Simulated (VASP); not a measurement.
# RuRh (P-6m2) in VASP: single point with PBEsol+D3(BJ)

Aim: the single point of RuRh with PBEsol+D3(BJ).

Everything below comes from runs of VASP 6.6.1. Logs are shortened: lines on timing, memory, paths and dates and some standing lists are left out, and cuts for length are marked.

## Step 1: The cell of the first run

It takes space group P-6m2 (No. 187, hexagonal). The conventional cell has a = 2.709 Å, b = 2.709 Å, c = 4.298 Å, α = 90.00°, β = 90.00°, γ = 120.00°. Ru (site symmetry -6m2) has 6 Rh at 2.66 Å and 6 Ru at 2.71 Å within 3.5 Å. Rh (site symmetry -6m2) has 6 Ru at 2.66 Å and 6 Rh at 2.71 Å within 3.5 Å.

## Step 2: Single point, PBEsol+D3(BJ)

INCAR reads:

```
  PREC = Accurate
  ENCUT = 520
  EDIFF = 1E-7
  ISMEAR = -1
  SIGMA = 0.1
  LREAL = F
  LASPH = T
  NELM = 100
  ALGO = Normal
  ISIF = 2
  LWAVE = F
  LCHARG = F
  GGA = PS
  IVDW = 12
  NBANDS = 22
```

KPOINTS reads:

```
regular mesh
0
Gamma
  9 9 5
```

POSCAR reads:

```
RuRh
1.0
    2.7094150000      0.0000000000      0.0000000000
   -1.3547080000      2.3464220000      0.0000000000
    0.0000000000      0.0000000000      4.2983680000
Ru Rh
1 1
Direct
    0.0000000000      0.0000000000      0.5000000000
    0.6666666667      0.3333333333      0.0000000000
```

Potentials or basis: VASP PAW PBE potentials, release 64 (Ru_pv, Rh_pv).

The run is started by

```bash
$ cat potpaw_PBE.64/Ru_pv/POTCAR potpaw_PBE.64/Rh_pv/POTCAR > POTCAR
$ mpirun -np 1 vasp_std > vasp.out
```

OUTCAR:

```text
PREC = Accurate
   ENCUT = 520
   EDIFF = 1E-7
   ISMEAR = -1
   LREAL = F
   LASPH = T
   NELM = 100
   ISIF = 2
   GGA = PS
   IVDW = 12
 IVDW          = 12

 ion  position               nearest neighbor table
   1  0.000  0.000  0.500-   2 2.66   2 2.66   2 2.66   2 2.66   2 2.66   2 2.66
   2  0.667  0.333  0.000-   1 2.66   1 2.66   1 2.66   1 2.66   1 2.66   1 2.66

  LATTYP: Found a hexagonal cell.
 ALAT       =     2.7094150000
 C/A-ratio  =     1.5864561169

  Lattice vectors:

 A1 = (   2.7094150000,   0.0000000000,   0.0000000000)
 A2 = (  -1.3547080000,   2.3464220000,   0.0000000000)
 A3 = (   0.0000000000,   0.0000000000,   4.2983680000)

Analysis of symmetry for initial positions (statically):
=====================================================================
 Subroutine PRICEL returns:
 Original cell was already a primitive cell.

 Routine SETGRP: Setting up the symmetry group for a
 hexagonal supercell.

 Subroutine GETGRP returns: Found 12 space group operations
 (whereof 12 operations were pure point group operations)
 out of a pool of 24 trial point group operations.

The static configuration has the point symmetry D_3h.

Analysis of symmetry for dynamics (positions and initial velocities):
=====================================================================
 Subroutine PRICEL returns:
 Original cell was already a primitive cell.

 Routine SETGRP: Setting up the symmetry group for a
 hexagonal supercell.

 Subroutine GETGRP returns: Found 12 space group operations
 (whereof 12 operations were pure point group operations)
 out of a pool of 24 trial point group operations.

The dynamic configuration has the point symmetry D_3h.

 Subroutine INISYM returns: Found 12 space group operations
 (whereof 12 operations are pure point group operations),
 and found     1 'primitive' translations

----------------------------------------------------------------------------------------

                                     Primitive cell

  volume of cell :      27.3266

  direct lattice vectors                    reciprocal lattice vectors
     2.709415000  0.000000000  0.000000000     0.369083363  0.213090478  0.000000000
    -1.354708000  2.346422000  0.000000000     0.000000000  0.426180798  0.000000000
     0.000000000  0.000000000  4.298368000     0.000000000  0.000000000  0.232646437

  length of vectors
     2.709415000  2.709415060  4.298368000     0.426180807  0.426180798  0.232646437

  position of ions in fractional coordinates (direct lattice)
[... 77 lines left out ...]
   ENCUT  =  520.0 eV  38.22 Ry    6.18 a.u.   5.04  5.04  7.99*2*pi/ulx,y,z
   NELM   =    100;   NELMIN=  2; NELMDL= -5     # of ELM steps
   EDIFF  = 0.1E-06   stopping-criterion for ELM
   LREAL  =      F    real-space projection
   EDIFFG = 0.1E-05   stopping-criterion for IOM
   NSW    =      0    number of steps for IOM
   IBRION =     -1    ionic relax: 0-MD 1-quasi-New 2-CG
   NFREE  =      0    steps in history (QN), initial steepest desc. (CG)
   ISIF   =      2    stress and relaxation
   ISYM   =      2    0-nonsym 1-usesym 2-fastsym
   POTIM  = 0.5000    time-step for ionic-motion
   TEBEG  =    0.0;   TEEND  =   0.0 temperature during run
   PSTRESS=    0.0 pullay stress
   NELECT =      29.0000    total number of electrons
   NUPDOWN=      -1.0000    fix difference up-down
   EMIN   =  10.00;   EMAX   =-10.00  energy-range for DOS
   EFERMI =   0.00;   METHOD = LEGACY
   ISMEAR =    -1;   SIGMA  =   0.10  broadening in eV -4-tet -1-fermi 0-gaus
   EFERMI_NEDOS =   21; number of points for ismear=-14 and -15
   IALGO  =     38    algorithm
   IMIX   =      4    mixing-type and parameters
     AMIX     =   0.40;   BMIX     =  1.00
     AMIX_MAG =   1.60;   BMIX_MAG =  1.00
  volume/ion in A,a.u.               =      13.66        92.20
  Fermi-wavevector in a.u.,A,eV,Ry     =   1.669856  3.155571 37.938755  2.788420
  Thomas-Fermi vector in A             =   2.755456
   LORBIT       =      0    0 simple, 1 ext, 2 COOP (PROOUT), +10 PAW based schemes
   GGA     = PS    functional components
   LHFCALC =     F    Hartree Fock is set to
   AEXX    =    0.0000 exact exchange contribution
   IVDW    =    12    specifies the selected vdW correction
   LEPSILON=     F    determine dielectric tensor
   LRPA    =     F    only Hartree local field effects (RPA)
 non-spin polarized calculation
  energy-cutoff  :      520.00
  volume of cell :       27.33
 maximum number of plane-waves:       750
   NGX = 11   NGY = 11   NGZ = 15

 number of electron      28.9999996 magnetization

 Free energy of the ion-electron system (eV)
  ---------------------------------------------------
  ext. energy  EPLUGINS =         0.00000000
  ---------------------------------------------------
  free energy    TOTEN  =       -18.27403489 eV

  energy without entropy =      -18.18953847  energy(sigma->0) =      -18.23178668

 E-fermi :  12.4303     XC(G=0): -14.2511

 val. band max:       12.4028262356   @ k =   0.3333   0.2222   0.0000
 cond. band min:      12.4305363913   @ k =   0.3333   0.0000   0.4000
 fundamental gap:      0.0277101556
 Fermi energy:        12.4303191777

 k-point     1 :       0.0000    0.0000    0.0000
  band No.  band energies     occupation
      1     -34.6736      2.00000
      2     -34.2153      2.00000
      3     -34.2153      2.00000
      4     -30.6921      2.00000
      5     -30.2863      2.00000
      6     -30.2863      2.00000
[... 589 lines left out ...]
     21      24.8076      0.00000
     22      25.0441      0.00000

 [... further k-points ...]

------------------------ aborting loop because EDIFF is reached ----------------------------------------

 Edisp (eV)   -1.20120

 E8    (eV) :    -0.8134

  FORCE on cell =-STRESS in cart. coord.  units (eV):
  Direction    XX          YY          ZZ          XY          YZ          ZX
  --------------------------------------------------------------------------------------
  -------------------------------------------------------------------------------------
  Total      -2.23701    -2.23701    -1.83595     0.00000     0.00000     0.00000
  in kB    -131.15744  -131.15742  -107.64314     0.00003     0.00000     0.00000
  external pressure =     -123.32 kB  Pullay stress =        0.00 kB

 VOLUME and BASIS-vectors are now :
 -----------------------------------------------------------------------------
  energy-cutoff  :      520.00
  volume of cell :       27.33
      direct lattice vectors                 reciprocal lattice vectors
     2.709415000  0.000000000  0.000000000     0.369083363  0.213090478  0.000000000
    -1.354708000  2.346422000  0.000000000     0.000000000  0.426180798  0.000000000
     0.000000000  0.000000000  4.298368000     0.000000000  0.000000000  0.232646437

 POSITION                                       TOTAL-FORCE (eV/Angst)
 -----------------------------------------------------------------------------------
      0.00000      0.00000      2.14918         0.000000     -0.000000      0.000000
      1.35471      0.78214      0.00000        -0.000000      0.000000      0.000000
 -----------------------------------------------------------------------------------
    total drift:                                0.000000     -0.000000      0.000000

  FREE ENERGIE OF THE ION-ELECTRON SYSTEM (eV)
  ---------------------------------------------------
  free  energy   TOTEN  =       -19.4752344842 eV

  energy  without entropy=      -19.3907380605  energy(sigma->0) =      -19.43298627
```

OSZICAR:

```text
N       E                     dE             d eps       ncg     rms          rms(c)
DAV:   1     0.308961055427E+03    0.30896E+03   -0.17845E+04  1584   0.148E+03
DAV:   2    -0.129746148018E+02   -0.32194E+03   -0.31046E+03  1638   0.457E+02
DAV:   3    -0.196625768204E+02   -0.66880E+01   -0.66518E+01  1884   0.742E+01
DAV:   4    -0.197076962933E+02   -0.45119E-01   -0.45007E-01  1894   0.603E+00
DAV:   5    -0.197082814229E+02   -0.58513E-03   -0.58505E-03  1746   0.684E-01    0.175E+01
DAV:   6    -0.183626113403E+02    0.13457E+01   -0.33606E+00  1764   0.177E+01    0.494E+00
DAV:   7    -0.184392952309E+02   -0.76684E-01   -0.11070E+00  1830   0.761E+00    0.378E+00
DAV:   8    -0.182813454125E+02    0.15795E+00   -0.69709E-01  1794   0.621E+00    0.147E+00
DAV:   9    -0.182742051902E+02    0.71402E-02   -0.11195E-02  1728   0.113E+00    0.196E-01
DAV:  10    -0.182740242073E+02    0.18098E-03   -0.30131E-04  1830   0.144E-01    0.281E-02
DAV:  11    -0.182740342456E+02   -0.10038E-04   -0.11334E-05  1776   0.319E-02    0.913E-03
DAV:  12    -0.182740354900E+02   -0.12444E-05   -0.87430E-07  1808   0.890E-03    0.298E-03
DAV:  13    -0.182740349207E+02    0.56932E-06   -0.11217E-07  1146   0.275E-03    0.402E-04
DAV:  14    -0.182740348892E+02    0.31569E-07   -0.76798E-09   942   0.800E-04
   1 F= -.19475234E+02 E0= -.19432986E+02  d E =-.844964E-01
```

Wall time 24 s (1 thread of Intel Xeon 8259CL, shared host); peak memory 0.16 GiB.

Results:

| Quantity | Value |
| --- | --- |
| Free energy | -19.4752 eV |
| Pressure | -12.3 GPa |
| Dispersion energy per atom | -0.601 eV |

Caveat: three body term missing; the PAW data sets were made with another functional, which shifts forces and pressure a little; pairwise dispersion overbinds metals, which lowers pressure and volume.
